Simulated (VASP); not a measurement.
# TaAgO3 (P4/mmm) in VASP: further runs, part 2 of 2

VASP 6.6.1. The steps go on from the part before.

## 3. Single point, PBEsol

Contents of INCAR:

```
PREC = Accurate
ENCUT = 520
EDIFF = 1E-7
ISMEAR = 0
SIGMA = 0.05
LREAL = F
LASPH = T
NELM = 100
ALGO = Normal
ISIF = 2
LWAVE = F
LCHARG = T
GGA = PS
LELF = T
LVHAR = T
NBANDS = 28
```

Contents of KPOINTS:

```
Automatic mesh
0
Gamma
  8 8 8
```

Contents of POSCAR:

```
TaAgO3
1.0
    4.1120871351      0.0000000000      0.0000000000
    0.0000000000      4.1120871351      0.0000000000
    0.0000000000      0.0000000000      3.7831201643
Ta Ag O
1 1 3
Direct
    0.0000000000      0.0000000000      0.0000000000
    0.5000000000      0.5000000000      0.5000000000
    0.0000000000      0.0000000000      0.5000000000
    0.0000000000      0.5000000000      0.0000000000
    0.5000000000      0.0000000000      0.0000000000
```

Potentials or basis: VASP PAW PBE potentials, release 64 (Ta_pv, Ag, O).

Command:

```
> cat potpaw_PBE.64/Ta_pv/POTCAR potpaw_PBE.64/Ag/POTCAR potpaw_PBE.64/O/POTCAR > POTCAR
> mpirun -np 1 vasp_std > vasp.out
```

OUTCAR:

```text
PREC = Accurate
   ENCUT = 520
   EDIFF = 1E-7
   ISMEAR = 0
   LREAL = F
   LASPH = T
   NELM = 100
   ISIF = 2
   GGA = PS

 ion  position               nearest neighbor table
   1  0.000  0.000  0.000-   3 1.89   3 1.89   5 2.06   4 2.06   4 2.06   5 2.06   2 3.47   2 3.47
                             2 3.47   2 3.47   2 3.47   2 3.47   2 3.47   2 3.47
   2  0.500  0.500  0.500-   1 3.47   1 3.47   1 3.47   1 3.47   1 3.47   1 3.47   1 3.47   1 3.47

   3  0.000  0.000  0.500-   1 1.89   1 1.89
[... 951 lines left out ...]
  --------------------------------------------------------------------------------------
  -------------------------------------------------------------------------------------
  Total       -5.7649530     -5.7649530      6.3820865      0.0000000      0.0000000      0.0000000
  in kB     -144.3881649   -144.3881649    159.8448020      0.0000000      0.0000000      0.0000000
  external PRESSURE =     -42.9771759 kB  Pullay stress =       0.0000000 kB

 VOLUME and BASIS-vectors are now :
 -----------------------------------------------------------------------------
  energy-cutoff  :      520.00
  volume of cell :       63.97
      direct lattice vectors                 reciprocal lattice vectors
     4.112087135  0.000000000  0.000000000     0.243185508  0.000000000  0.000000000
     0.000000000  4.112087135  0.000000000     0.000000000  0.243185508  0.000000000
     0.000000000  0.000000000  3.783120164     0.000000000  0.000000000  0.264332074

 POSITION                                       TOTAL-FORCE (eV/Angst)
 -----------------------------------------------------------------------------------
      0.00000      0.00000      0.00000         0.000000      0.000000      0.000000
      2.05604      2.05604      1.89156         0.000000      0.000000      0.000000
      0.00000      0.00000      1.89156         0.000000      0.000000      0.000000
      0.00000      2.05604      0.00000         0.000000      0.000000      0.000000
      2.05604      0.00000      0.00000         0.000000      0.000000      0.000000
 -----------------------------------------------------------------------------------
    total drift:                                0.000000      0.000000     -0.000000

  FREE ENERGIE OF THE ION-ELECTRON SYSTEM (eV)
  ---------------------------------------------------
  free  energy   TOTEN  =       -41.0048926687 eV

  energy  without entropy=      -41.0048926687  energy(sigma->0) =      -41.00489267
```

It took 3.1 min on 1 thread of Oxide Virtual Turin-like, shared host; peak memory 0.24 GiB.

What came out:

```yaml
Free_energy: -41.0049 eV
Pressure: -4.3 GPa
Band_gap_on_the_k_mesh: 1.39 eV (least direct gap 1.85 eV)
```

Caveat: the stress differs along the axes, from -14 to 16 GPa; the PAW data sets were made with another functional, which shifts forces and pressure a little; spin-orbit coupling is left out, which moves the levels of the heavy elements. A k mesh can miss the band edges.

## 4. Single point, PBEsol

Contents of INCAR:

```
SYSTEM = TaAgO3
PREC = Accurate
ENCUT = 520
EDIFF = 1E-6
ISMEAR = 0
SIGMA = 0.05
LREAL = .FALSE.
LASPH = .TRUE.
NELM = 80
ALGO = Normal
ISIF = 2
LWAVE = .FALSE.
LCHARG = .FALSE.
GGA = PS
NBANDS = 28
```

Contents of KPOINTS:

```
Automatic mesh
0
G
  8 8 8
  0 0 0
```

POSCAR, as its differences from that of step 3:

```diff
@@ -2,5 +2,5 @@
 1.0
-    4.1120871351      0.0000000000      0.0000000000
-    0.0000000000      4.1120871351      0.0000000000
-    0.0000000000      0.0000000000      3.7831201643
+    3.8743069251      0.0000000000      0.0000000000
+    0.0000000000      3.8743069251      0.0000000000
+    0.0000000000      0.0000000000      4.2617376177
 Ta Ag O
```

Command:

```
> cat potpaw_PBE.64/Ta_pv/POTCAR potpaw_PBE.64/Ag/POTCAR potpaw_PBE.64/O/POTCAR > POTCAR
> mpirun -np 1 vasp_std > vasp.out
```

Run time: 2.1 min. Hardware: 1 thread of Oxide Virtual Turin-like, shared host; peak memory 0.24 GiB.

Results (log left out):

- Free energy: -40.9930 eV
- Pressure: -3.8 GPa
- Band gap on the k mesh: 1.19 eV (least direct gap 1.62 eV)

Stress tensor (GPa, compression positive):
```
  4.51   0.00   0.00
  0.00   4.51   0.00
  0.00   0.00 -20.27
```

Levels at points of the mesh, in eV from the valence-band top:
```
           k point  band 18  band 19  band 20  band 21  band 22  band 23
(0.00, 0.00, 0.00)    -1.44    -1.34    -1.34     1.19     1.78     1.79
(0.50, 0.00, 0.00)    -0.69    -0.46     0.00     1.62     4.65     4.70
(0.50, 0.50, 0.00)    -1.02    -1.02    -0.43     4.68     4.79     4.79
(0.00, 0.00, 0.50)    -0.84    -0.77    -0.77     1.66     3.51     3.51
(0.50, 0.00, 0.50)    -1.13    -0.40    -0.32     3.57     4.79     4.98
(0.50, 0.50, 0.50)    -0.75    -0.75    -0.64     3.06     5.56     5.56
```

Caveat: the stress differs along the axes, from -20 to 5 GPa; the PAW data sets were made with another functional, which shifts forces and pressure a little; spin-orbit coupling is left out, which moves the levels of the heavy elements. A k mesh can miss the band edges.

## 5. The runs side by side

```tsv
cell	gap on the mesh (eV)	pressure (GPa)
a = 3.764, b = 3.764, c = 4.516 Å, 5 atoms	0.55	4.3
a = 4.112, b = 4.112, c = 3.783 Å, 5 atoms	1.39	-4.3
a = 3.874, b = 3.874, c = 4.262 Å, 5 atoms	1.19	-3.8
```

Alike in all rows: task single point; level PBEsol; potentials or basis VASP PAW PBE potentials, release 64 (Ta_pv, Ag, O); no spin polarisation; k mesh 8 × 8 × 8; cutoff (eV) 520; smearing gaussian 0.05 eV.

Caveats: the PAW data sets were made with another functional, which shifts forces and pressure a little; spin-orbit coupling is left out, which moves the levels of the heavy elements; the stress differs along the axes, from -25 to 19 GPa (at least some runs); the stress differs along the axes, from -14 to 16 GPa (at least some runs); the stress differs along the axes, from -20 to 5 GPa (at least some runs).

Absolute energies hang on the potentials; compare differences alone.
